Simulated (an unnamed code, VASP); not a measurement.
# PRu (Pnma): VASP beside the unnamed code

One calculation is typed for both programs; each brings its own data sets. How far apart do they land? The cell is taken from a series of runs on this material, whose earlier steps may have relaxed, scaled, displaced or heated it; both programs get it as it stands.

Program: the unnamed code. Level of theory: plane waves, with VASP 6.6.1 beside it; PBE. Results are calculated unless marked as measured.

## (1) Set-up

The structure is orthorhombic, space group Pnma (No. 62). The conventional cell has a = 5.533 Å, b = 3.185 Å, c = 6.131 Å, α = 90.00°, β = 90.00°, γ = 90.00°. P has 6 Ru at 2.33 to 2.55 Å nearest. Nearest to Ru lie 6 P at 2.33 to 2.55 Å. Farther neighbours are not listed.

## (2) the unnamed code: relaxation of cell and atoms, PBE

The unnamed code runs on its default PAW (the set named soft_2) files.

The relaxed volume is the usual yardstick between codes: in a stiff, nearly cubic crystal its relative difference is about their pressure difference at one cell divided by the bulk modulus.

input.yaml

```yaml
crystal:
  lattice:
    - [5.533387, 0.0, 0.0]
    - [0.0, 3.1849343, 0.0]
    - [0.0, 0.0, 6.1312628]
  atoms:
    - { symbol: P, position: [0.68971157, 0.25, 0.06585528] }
    - { symbol: P, position: [0.31028843, 0.75, 0.93414472] }
    - { symbol: P, position: [0.18971157, 0.25, 0.43414472] }
    - { symbol: P, position: [0.81028843, 0.75, 0.56585528] }
    - { symbol: Ru, position: [0.48605919, 0.25, 0.70712388], spin: 1.0 }
    - { symbol: Ru, position: [0.51394081, 0.75, 0.29287612], spin: 1.0 }
    - { symbol: Ru, position: [0.98605919, 0.25, 0.79287612], spin: 1.0 }
    - { symbol: Ru, position: [0.01394081, 0.75, 0.20712388], spin: 1.0 }
magnetization:
  spin_polarized: true
basis:
  ecutwfc: 420
  xc_grid: 2
hamiltonian:
  xc: pbe
kpoints:
  mp_grid: { grid: [7, 12, 7] }
scf:
  occupations: { method: fermi_dirac, width: 0.05 }
  max_iter: 150
output:
  forces: true
  stress: true
relax:
  f_tol: 0.01
  max_steps: 60
  cell: {}
checkpoint:
  write: "../pbe.run"
  compress: false
  write_wavefunctions: false
  write_every: 100000
```

Command:

```console
$ dft run input.yaml --threads 4 --pin off --max-ram 5652MiB --backend cpu --events-out ev --progress --plain --runs-dir out
```

Numbers of over 12 decimals in the logs are rounded to 6 here.

The log of the run:

```text
Engine: dft, aarch64-unknown-linux-gnu
Pseudopotentials: kind: paw
Pseudopotential: P, paw, valence charge 5, recommended cutoff 420 eV (normal), P.paw
Pseudopotential: Ru, paw, valence charge 16, recommended cutoff 420 eV (normal), Ru.paw
Functional definition: PBE
  parameter kappa = 0.804
  parameter beta = 0.066725
  exchange = pbe_x(kappa = kappa, mu = beta*pi^2/3)
  correlation = pbe_c(beta = beta)
Crystal: 8 atoms, lattice volume = 108.054 Å³
Basis set: ecut = 420 eV, 2141 PW (Γ), exchange–correlation on 80×48×90 points (8 copies of the dense FFT grid, shifted against one another)
Bands: 53, of which v1, the nominal top of the filled ones, is band 42 counted from 1 (41 counted from 0)
Symmetry: 8 space group operations
Space group: Pnma (ITA 62), of the structure as read, at distance tolerance 4.8e-5 Å
Magnetic group: BNS 62.441 (UNI 539), of the structure as read, at distance tolerance 4.8e-5 Å
k-points: 112 of 588
Non-local potential: P, projectors of the file, l = 0: 2, l = 1: 2, l = 2: 2
Non-local potential: Ru, projectors of the file, l = 0: 3, l = 1: 2, l = 2: 2, l = 3: 1
PAW form: soft (Blöchl's): semilocal exchange-correlation on the pseudo side does not see the compensation charge
PAW one-centre angular grid: P, 110 points (default); XC on 64 Gauss nodes
PAW one-centre angular grid: Ru, 590 points (default); XC on 64 Gauss nodes
Initial density: superposition of atomic densities (chi_scale 0.1, normalization cell)
Starting moments: Σ|m| = 4 μB on 4 of 8 sites
Initial wavefunctions: pseudopotential atomic-orbital guess
Functional: x = pbe(κ = 0.804, μ = 0.219515), c = pbe(β = 0.066725)
SCF iter   1: F=—  HF=-26545.852821 eV  |F-HF|=—  |Δ(HF+E_count)|=         —  Δρ=5.90e-2 (↑5.90e-2 ↓4.07e-2)  dr2=1.05e1  dr2_m=3.25e-1  M=1.812 μB ∫|m|=2.345 μB  β_m=0.30  ethr=3.10e-3  ⟨swp⟩=7.5  Hψ=46966  notcnv=0  defer=16
Mixer restart at iter 1: flushing history
preconditioner: auto → Kerker (q_TF=auto, 2.616 Å⁻¹)  [metal: Δε(μ)=0.016 eV  Ē_g=8.058 eV  σ=0.050 eV  W_gap=0.08  n_scr=38 (ndim 8)  ℏωp=25.8 eV  f_vac=0.000  D(μ)=3.11/eV (n_scr^D=22)]
spin=Collinear: Kerker preconditioning applied to the charge; magnetization (m = ρ↑ − ρ↓) channel mixes plain (no charge-response kernel on spin).
SCF iter   2: F=—  HF=-26542.487815 eV  |F-HF|=—  |Δ(HF+E_count)|=    3.37e0  Δρ=3.77e-2 (↑3.77e-2 ↓2.52e-2)  dr2=3.21e0  dr2_m=2.08e-1  M=1.591 μB ∫|m|=2.128 μB  β_m=0.50  ethr=3.10e-3  ⟨swp⟩=2.3  Hψ=20226  notcnv=0  defer=392
SCF iter   3: F=—  HF=-26541.683896 eV  |F-HF|=—  |Δ(HF+E_count)|=   8.04e-1  Δρ=1.32e-2 (↑9.43e-3 ↓1.32e-2)  dr2=2.27e-1  dr2_m=5.15e-2  M=1.194 μB ∫|m|=1.604 μB  β_m=0.75  ethr=3.10e-3  ⟨swp⟩=2.0  Hψ=18173  notcnv=0  defer=392
SCF iter   4: F=—  HF=-26542.051173 eV  |F-HF|=—  |Δ(HF+E_count)|=         —  Δρ=8.03e-3 (↑8.03e-3 ↓6.32e-3)  dr2=1.59e-2  dr2_m=4.67e-2  M=0.629 μB ∫|m|=0.757 μB  β_m=0.75  ethr=2.70e-4  ⟨swp⟩=2.8  Hψ=23143  notcnv=0  defer=409
Mixer restart at iter 4: flushing history
SCF iter   5: F=—  HF=-26542.045082 eV  |F-HF|=—  |Δ(HF+E_count)|=   6.09e-3  Δρ=3.90e-3 (↑3.65e-3 ↓3.90e-3)  dr2=3.11e-3  dr2_m=1.34e-2  M=0.518 μB ∫|m|=0.595 μB  β_m=0.87  ethr=1.89e-5  ⟨swp⟩=2.3  Hψ=21998  notcnv=0  defer=409
SCF iter   6: F=—  HF=-26542.046595 eV  |F-HF|=—  |Δ(HF+E_count)|=   1.51e-3  Δρ=1.88e-3 (↑1.88e-3 ↓1.21e-3)  dr2=1.37e-3  dr2_m=2.16e-3  M=0.366 μB ∫|m|=0.401 μB  β_m=0.91  ethr=3.71e-6  ⟨swp⟩=2.1  Hψ=21017  notcnv=0  defer=409
SCF iter   7: F=—  HF=-26542.047275 eV  |F-HF|=—  |Δ(HF+E_count)|=   6.81e-4  Δρ=8.32e-4 (↑8.32e-4 ↓7.24e-4)  dr2=7.21e-5  dr2_m=5.90e-4  M=0.274 μB ∫|m|=0.295 μB  β_m=0.95  ethr=1.63e-6  ⟨swp⟩=2.0  Hψ=20926  notcnv=0  defer=409
SCF iter   8: F=—  HF=-26542.047728 eV  |F-HF|=—  |Δ(HF+E_count)|=   4.53e-4  Δρ=2.94e-4 (↑1.91e-4 ↓2.94e-4)  dr2=9.65e-5  dr2_m=3.83e-5  M=0.106 μB ∫|m|=0.112 μB  β_m=0.98  ethr=8.59e-8  ⟨swp⟩=3.0  Hψ=30886  notcnv=0  defer=409
SCF iter   9: F=—  HF=-26542.047839 eV  |F-HF|=—  |Δ(HF+E_count)|=   1.11e-4  Δρ=1.07e-4 (↑1.07e-4 ↓1.06e-4)  dr2=9.63e-6  dr2_m=9.07e-6  M=0.060 μB ∫|m|=0.064 μB  β_m=0.99  ethr=8.59e-8  ⟨swp⟩=2.1  Hψ=21567  notcnv=0  defer=403
SCF iter  10: F=—  HF=-26542.047858 eV  |F-HF|=—  |Δ(HF+E_count)|=   1.85e-5  Δρ=6.04e-5 (↑6.04e-5 ↓3.57e-5)  dr2=2.92e-6  dr2_m=2.02e-6  M=0.028 μB ∫|m|=0.030 μB  β_m=0.99  ethr=1.15e-8  ⟨swp⟩=2.9  Hψ=22722  notcnv=0  defer=403
SCF iter  11: F=—  HF=-26542.047862 eV  |F-HF|=—  |Δ(HF+E_count)|=   4.60e-6  Δρ=1.61e-5 (↑1.61e-5 ↓1.28e-5)  dr2=1.57e-7  dr2_m=1.81e-7  M=0.007 μB ∫|m|=0.008 μB  β_m=1.00  ethr=3.47e-9  ⟨swp⟩=3.1  Hψ=24391  notcnv=0  defer=403
SCF iter  12: F=—  HF=-26542.047862 eV  |F-HF|=—  |Δ(HF+E_count)|=   2.55e-7  Δρ=1.68e-6 (↑1.02e-6 ↓1.68e-6)  dr2=4.92e-9  dr2_m=8.62e-10  M=0.001 μB ∫|m|=0.001 μB  β_m=1.00  ethr=1.87e-10  ⟨swp⟩=3.0  Hψ=30697  notcnv=0  defer=403
[...]
SCF 6 converged in 6 iterations: F = -26542.074187 eV  dr2 = 2.05e-8
relax step   6: F+E_penalty+E_count = -26542.07418669 eV  Δ(F+E_penalty+E_count) = -7.529e-4 eV  max|allowed force component| = 5.546e-3 eV/Å  Δτ_max = 0.0060 Å  P = -0.040 GPa  Ω = 108.765 Å³  energy of the carried Pulay correction = -2.592e-4 eV  (6 SCF iters, dr2 threshold 1.32e-7 eV, accepted)
[...]
relax step   7: F+E_penalty+E_count = -26542.07421332 eV  Δ(F+E_penalty+E_count) = -2.663e-5 eV  max|allowed force component| = 3.311e-4 eV/Å  Δτ_max = 0.0007 Å  P = -0.002 GPa  Ω = 108.746 Å³  energy of the carried Pulay correction = -2.521e-4 eV  (7 SCF iters, dr2 threshold 9.73e-9 eV, accepted)
[...]
relax step   8: F+E_penalty+E_count = -26542.07449252 eV  Δ(F+E_penalty+E_count) = -2.792e-4 eV  max|allowed force component| = 3.417e-4 eV/Å  Δτ_max = 0.0000 Å  P = -0.003 GPa  Ω = 108.746 Å³  stress off target by 9.55e-3 GPa  SCF on the basis re-selected at this cell (its energy is not comparable with the rows above)  (7 SCF iters)
basis re-selected at this cell: Δ(F+E_penalty+E_count) = -2.792e-4 eV, ΔP = -0.002 GPa vs the last step (what re-selecting the basis moved, of the pressure what is left beyond the Pulay correction that the steps carried, after the strain that the cell walked since its last selection, with what the two solves' SCF thresholds leave and, on support functions, any second-order correction that the steps lacked; it is no m [...]
SCF converged after 7 iterations
Magnetization: 0.0000 μB (42.0000 up, 42.0000 down)
Absolute magnetization: 0.0000 μB (∫|ρ↑−ρ↓|, with the PAW one-centre terms)
Spin contamination: 0.0000 ħ² per cell (⟨S²⟩ above its minimum at these occupations)
Per-site moments (μB) at R_I (Å): [(-2.0101991023064506e-8, 0.970609), (-2.010199102447776e-8, 0.970609), (-2.0101991067904342e-8, 0.970609), (-2.0101990979623316e-8, 0.970609), (3.3335022763298297e-6, 0.970609), (3.3335022763580164e-6, 0.970609), (3.3335022762965e-6, 0.970609), (3.333502276299302e-6, 0.970609)]
Free energy (F): -26542.074493 eV
Harris-Foulkes:  -26542.074493 eV  (|F-HF|=7.28e-12)
Internal energy: -26542.036150 eV  (E = F + TS)
E sigma→0 (E₀):  -26542.055321 eV
Entropy (-TS):   -0.038343 eV (-4.793 meV/atom)
Fermi energy:    17.909100 eV
--- Per-component energies (eV) ---
  E_band       = -368.151596
  E_kinetic    = 2361.487743
  E_local      = -6967.473524  (includes V_loc(G=0)·N_el)
  E_nonlocal   = 1508.424109
  E_hartree    = 2430.673625
  E_xc         = -1016.256925
  E_vxc        = -1211.209806  (∫ρ·V_xc dr)
  E_paw        = -16123.064377  (= ΣΔE_a)
  E_vpaw       = -920.726704  (= ΣTr[D̂ρ^β])
  E_aug_tail   = -0.000690  (compensation charges beyond the density's cutoff)
  E_ewald      = -8735.826112
  E_smearing   = -0.038343  (= −TS)
  E_closure    = -0.000000  (closes the sum)
  Σ components = -26542.074493   (vs F -26542.074493, Δ=0.00e0)
--- Forces (eV/Å), atoms counted from 1 ---
  atom   1  P     -0.00034173     0.00000000    -0.00021410
  atom   2  P      0.00034173     0.00000000     0.00021410
  atom   3  P     -0.00034173     0.00000000     0.00021410
  atom   4  P      0.00034173     0.00000000    -0.00021410
  atom   5  Ru    -0.00009223    -0.00000000     0.00015039
  atom   6  Ru     0.00009223     0.00000000    -0.00015039
  atom   7  Ru    -0.00009223    -0.00000000    -0.00015039
  atom   8  Ru     0.00009223     0.00000000     0.00015039
  max |Σ_I F_I| component: 1.73e-18 eV/Å
--- Stress (GPa, compression-positive) ---
       -0.000769       0.000000       0.000000
        0.000000      -0.009552       0.000000
        0.000000       0.000000      -0.000052
  P = ⅓ Tr σ = -0.0035 GPa (-0.035 kbar)
--- Relaxed structure (7 steps of the walk, 7 accepted, 1 SCFs on fresh bases) ---
  F+E_penalty+E_count = -26542.07449252 eV   max|allowed force component| = 3.417e-4 eV/Å   (the final SCF, on the basis selected at the relaxed cell)
  cell:  # Å, volume = 108.7455 Å³
    - [5.550908, 0.0, 0.0]
    - [0.0, 3.160081, 0.0]
    - [0.0, 0.0, 6.199393]
  atoms:
    - { symbol: P, position: [0.690740, 0.25, 0.064294] }
    - { symbol: P, position: [0.309260, 0.75, 0.935706] }
    - { symbol: P, position: [0.190740, 0.25, 0.435706] }
    - { symbol: P, position: [0.809260, 0.75, 0.564294] }
    - { symbol: Ru, position: [0.490999, 0.25, 0.706315] }
    - { symbol: Ru, position: [0.509001, 0.75, 0.293685] }
    - { symbol: Ru, position: [0.990999, 0.25, 0.793685] }
    - { symbol: Ru, position: [0.00900125, 0.75, 0.206315] }
```

Wall time 3.8 min (4 threads of Arm Neoverse V1, shared host); peak memory 1.1 GiB.

(Part 1 of 2 ends here.)

[Lines on the potential files, build, host, timing and source positions are cut from VASP's logs without a mark.]

[Logs are printed without paths, hosts, clocks, repeated set-up lines and the standing remarks that a program may print on its own settings, such as how far it seeks lower states.]

[Hosts, paths, dates, database ids (printed as entryN), source tags and the programs' standing remarks are cut or masked in the printed files.]

[VASP runs that did not converge can be left out without a line of their own.]
